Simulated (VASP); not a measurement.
# SbAs in VASP: further runs

The runs below take SbAs through single point, with PBEsol.

Program: VASP 6.6.1. These are calculated values, not measurements. Logs are shortened: lines on timing, memory, paths and dates and some standing lists are left out, and cuts for length are marked.

### Step 1. The cell of the first run

The typed cell holds 2 atoms: a = 4.126 Å, b = 4.075 Å, c = 4.126 Å, α = 60.41°, β = 59.18°, γ = 60.41°.

### Step 2. Single point, PBEsol

File INCAR:

```
SYSTEM = SbAs
PREC = Accurate ; ENCUT = 520
EDIFF = 1E-7 ; ISMEAR = 0
SIGMA = 0.15 ; LREAL = .False.
LASPH = .True. ; NELM = 100
ALGO = Normal ; ISIF = 2
LWAVE = .False. ; LCHARG = .False.
GGA = PS ; NBANDS = 12
```

File KPOINTS:

```
regular mesh
0
Gamma
  14 14 14
  0 0 0
```

File POSCAR:

```
SbAs
1.0
    2.0886035177      1.1470504041      3.3688006601
   -2.0376824521      1.1764565122      3.3272177588
    0.0509269694     -2.3823089069      3.3688006601
Sb As
1 1
Direct
    0.5000000000      0.5000000000      0.5000000000
    0.0000000000      0.0000000000      0.0000000000
```

Potentials or basis: VASP PAW PBE potentials, release 64 (Sb, As).

The run is started by

```
$ cat potpaw_PBE.64/Sb/POTCAR potpaw_PBE.64/As/POTCAR > POTCAR
$ mpirun -np 1 vasp_std > vasp.out
```

OUTCAR:

```text
SYSTEM = SbAs
   PREC = Accurate
   ENCUT = 520
   EDIFF = 1E-7
   ISMEAR = 0
   LREAL = .False.
   LASPH = .True.
   NELM = 100
   ISIF = 2
   GGA = PS

 ion  position               nearest neighbor table
   1  0.500  0.500  0.500-   2 2.88   2 2.88   2 2.88   2 2.88   2 2.95   2 2.95
   2  0.000  0.000  0.000-   1 2.88   1 2.88   1 2.88   1 2.88   1 2.95   1 2.95

  LATTYP: Found a base centered monoclinic cell.
 ALAT       =     7.1762612706
 B/A-ratio  =     0.5678936347
 C/A-ratio  =     0.5678607205
 COS(beta)  =    -0.5677915582

  Lattice vectors:

 A1 = (  -0.0509269694,   2.3823089069,  -3.3688006601)
 A2 = (  -2.0886035177,  -1.1470504041,  -3.3688006601)
 A3 = (  -2.0376824521,   1.1764565122,   3.3272177588)

Analysis of symmetry for initial positions (statically):
=====================================================================
 Subroutine PRICEL returns:
 Original cell was already a primitive cell.

 Routine SETGRP: Setting up the symmetry group for a
 base centered monoclinic supercell.

 Subroutine GETGRP returns: Found  4 space group operations
 (whereof  4 operations were pure point group operations)
 out of a pool of  4 trial point group operations.

The static configuration has the point symmetry C_2h.

Analysis of symmetry for dynamics (positions and initial velocities):
=====================================================================
 Subroutine PRICEL returns:
 Original cell was already a primitive cell.

 Routine SETGRP: Setting up the symmetry group for a
 base centered monoclinic supercell.

 Subroutine GETGRP returns: Found  4 space group operations
 (whereof  4 operations were pure point group operations)
 out of a pool of  4 trial point group operations.

The dynamic configuration has the point symmetry C_2h.

 Subroutine INISYM returns: Found  4 space group operations
 (whereof  4 operations are pure point group operations),
 and found     1 'primitive' translations

----------------------------------------------------------------------------------------

                                     Primitive cell

  volume of cell :      49.0529

  direct lattice vectors                    reciprocal lattice vectors
     2.088603518  1.147050404  3.368800660     0.242385616  0.143396143  0.097741000
    -2.037682452  1.176456512  3.327217759    -0.242385616  0.139941401  0.102626319
     0.050926969 -2.382308907  3.368800660    -0.002991895 -0.281610173  0.097741000

[... 91 lines left out ...]
   POTIM  = 0.5000    time-step for ionic-motion
   TEBEG  =    0.0;   TEEND  =   0.0 temperature during run
   PSTRESS=    0.0 pullay stress
   NELECT =      10.0000    total number of electrons
   NUPDOWN=      -1.0000    fix difference up-down
   EMIN   =  10.00;   EMAX   =-10.00  energy-range for DOS
   EFERMI =   0.00;   METHOD = LEGACY
   ISMEAR =     0;   SIGMA  =   0.15  broadening in eV -4-tet -1-fermi 0-gaus
   EFERMI_NEDOS =   21; number of points for ismear=-14 and -15
   IALGO  =     38    algorithm
   IMIX   =      4    mixing-type and parameters
     AMIX     =   0.40;   BMIX     =  1.00
     AMIX_MAG =   1.60;   BMIX_MAG =  1.00
  volume/ion in A,a.u.               =      24.53       165.51
  Fermi-wavevector in a.u.,A,eV,Ry     =   0.963504  1.820758 12.630824  0.928339
  Thomas-Fermi vector in A             =   2.093055
   LORBIT       =      0    0 simple, 1 ext, 2 COOP (PROOUT), +10 PAW based schemes
   GGA     = PS    functional components
   LHFCALC =     F    Hartree Fock is set to
   AEXX    =    0.0000 exact exchange contribution
   IVDW    =     0    specifies the selected vdW correction
   LEPSILON=     F    determine dielectric tensor
   LRPA    =     F    only Hartree local field effects (RPA)
 non-spin polarized calculation
 Gauss-broadening in eV      SIGMA  =   0.15
  energy-cutoff  :      520.00
  volume of cell :       49.05
 maximum number of plane-waves:      1337
   NGX = 15   NGY = 15   NGZ = 15

 number of electron      10.0000000 magnetization

 Free energy of the ion-electron system (eV)
  ---------------------------------------------------
  ext. energy  EPLUGINS =         0.00000000
  ---------------------------------------------------
  free energy    TOTEN  =        -9.60578414 eV

  energy without entropy =       -9.59561950  energy(sigma->0) =       -9.60070182

 E-fermi :   6.6712     XC(G=0): -10.1374

 val. band max:        6.6601203219   @ k =  -0.3571   0.0714  -0.0000
 cond. band min:       6.6744728324   @ k =   0.1429   0.0000   0.1429
 fundamental gap:      0.0143525105
 Fermi energy:         6.6711891653

 k-point     1 :       0.0000    0.0000    0.0000
  band No.  band energies     occupation
      1      -7.0089      2.00000
      2       1.7942      2.00000
      3       4.7625      2.00000
      4       4.7632      2.00000
      5       5.1487      2.00000
      6       9.9065      0.00000
      7      10.6503      0.00000
      8      10.6505      0.00000
      9      11.8174      0.00000
     10      12.0385      0.00000
     11      12.0393      0.00000
     12      14.0885      0.00000
[... 331 lines left out ...]
 k-point    24 :       0.0714    0.1429    0.0000
  band No.  band energies     occupation
      1      -6.7812      2.00000
      2       0.8433      2.00000
      3       4.5119      2.00000
      4       4.8632      2.00000
      5       5.9035      2.00000
      6       8.6305      0.00000
      7       9.7665      0.00000
      8      10.4644      0.00000
      9      11.4156      0.00000
     10      12.5828      0.00000
     11      12.7892      0.00000
     12      14.6643      0.00000

 [... further k-points ...]

------------------------ aborting loop because EDIFF is reached ----------------------------------------

  FORCE on cell =-STRESS in cart. coord.  units (eV):
  Direction    XX          YY          ZZ          XY          YZ          ZX
  --------------------------------------------------------------------------------------
  -------------------------------------------------------------------------------------
  Total       -0.6519423     -0.2969040     -0.4736201      0.3074722      0.2510484     -0.4348285
  in kB      -21.2939091     -9.6975546    -15.4695045     10.0427376      8.1998075    -14.2024833
  external PRESSURE =     -15.4869894 kB  Pullay stress =       0.0000000 kB

 VOLUME and BASIS-vectors are now :
 -----------------------------------------------------------------------------
  energy-cutoff  :      520.00
  volume of cell :       49.05
      direct lattice vectors                 reciprocal lattice vectors
     2.088603518  1.147050404  3.368800660     0.242385616  0.143396143  0.097741000
    -2.037682452  1.176456512  3.327217759    -0.242385616  0.139941401  0.102626319
     0.050926969 -2.382308907  3.368800660    -0.002991895 -0.281610173  0.097741000

 POSITION                                       TOTAL-FORCE (eV/Angst)
 -----------------------------------------------------------------------------------
      0.05092     -0.02940      5.03241         0.000000      0.000000      0.000000
      0.00000      0.00000      0.00000        -0.000000      0.000000      0.000000
 -----------------------------------------------------------------------------------
    total drift:                               -0.000000     -0.000000     -0.000000

  FREE ENERGIE OF THE ION-ELECTRON SYSTEM (eV)
  ---------------------------------------------------
  free  energy   TOTEN  =        -9.6057841352 eV

  energy  without entropy=       -9.5956195008  energy(sigma->0) =       -9.60070182
```

Wall time 2.7 min (1 thread of Intel Xeon 6975P-C (Granite Rapids), shared host); peak memory 0.57 GiB.

What came out:

| Property | Result |
| --- | --- |
| Free energy | -9.6058 eV |
| Pressure | -1.5 GPa |
| Band gap on the k mesh | zero (bands 5 and 6 overlap by 0.56 eV) |

Levels at points of the mesh, in eV from the Fermi level:
```tsv
k point	band 3	band 4	band 5	band 6	band 7	band 8
(0.00, 0.00, 0.00)	-1.91	-1.91	-1.52	3.24	3.98	3.98
(0.50, 0.00, 0.00)	-1.03	-0.95	-0.39	-0.19	-0.11	0.69
(0.00, 0.50, 0.00)	-1.03	-0.95	-0.39	-0.19	-0.11	0.69
(0.50, 0.50, 0.00)	-6.27	-4.11	-3.75	2.21	5.35	6.09
(0.50, 0.00, 0.50)	-6.21	-3.86	-3.86	2.27	5.83	5.83
(0.50, 0.50, 0.50)	-1.03	-0.95	-0.39	-0.19	-0.11	0.69
```

Caveat: the PAW data sets were made with another functional, which shifts forces and pressure a little; spin-orbit coupling is left out, which moves the levels of the heavy elements.

### Step 3. Single point, PBEsol

This run uses another cell than the first one, of 25.12 Å³/atom.

File INCAR:

```
ALGO = Normal
EDIFF = 1E-6
ENCUT = 520
GGA = PS
ISIF = 2
ISMEAR = 0
LASPH = True
LCHARG = True
LELF = True
LREAL = False
LVHAR = True
LWAVE = False
NBANDS = 12
NELM = 100
PREC = Accurate
SIGMA = 0.15
```

File KPOINTS:

```
k-points
0
Gamma
  14 14 14
```

File POSCAR:

```
SbAs
1.0
    2.1395490848      1.1176369673      3.4103939250
   -2.0376883581      1.1764599220      3.3272129370
    0.1018725365     -2.4117223438      3.4103939250
Sb As
1 1
Direct
    0.5000000000      0.5000000000      0.5000000000
    0.0000000000      0.0000000000      0.0000000000
```

Potentials or basis: VASP PAW PBE potentials, release 64 (Sb, As).

The run is started by

```
$ cat potpaw_PBE.64/Sb/POTCAR potpaw_PBE.64/As/POTCAR > POTCAR
$ mpirun -np 1 vasp_std > vasp.out
```

It took 2.4 min on 1 thread of Intel Xeon 6975P-C (Granite Rapids), shared host; peak memory 0.59 GiB.

It converged, with:

| Item | Value |
| --- | --- |
| Free energy | -9.5652 eV |
| Pressure | -2.9 GPa |
| Band gap on the k mesh | zero (bands 5 and 6 overlap by 0.60 eV) |

Stress tensor (GPa, compression positive):
```
-3.90  1.72 -2.44
 1.72 -1.91  1.41
-2.44  1.41 -2.90
```

Levels at points of the mesh, in eV from the Fermi level:
| k point | band 2 | band 3 | band 4 | band 5 | band 6 | band 7 | band 8 | band 9 |
| --- | --- | --- | --- | --- | --- | --- | --- | --- |
| (0.00, 0.00, 0.00) | -5.01 | -1.98 | -1.98 | -1.23 | 2.72 | 4.13 | 4.13 | 5.05 |
| (0.50, 0.00, 0.00) | -10.01 | -1.03 | -0.88 | -0.51 | -0.11 | -0.02 | 0.66 | 8.82 |
| (0.00, 0.50, 0.00) | -10.01 | -1.03 | -0.88 | -0.51 | -0.11 | -0.02 | 0.66 | 8.82 |
| (0.50, 0.50, 0.00) | -8.02 | -6.12 | -4.19 | -3.50 | 2.29 | 4.84 | 6.25 | 7.62 |
| (0.50, 0.00, 0.50) | -7.39 | -5.99 | -3.71 | -3.71 | 2.41 | 5.75 | 5.75 | 6.81 |
| (0.50, 0.50, 0.50) | -10.01 | -1.03 | -0.88 | -0.51 | -0.11 | -0.02 | 0.66 | 8.82 |

Caveat: the PAW data sets were made with another functional, which shifts forces and pressure a little; spin-orbit coupling is left out, which moves the levels of the heavy elements.
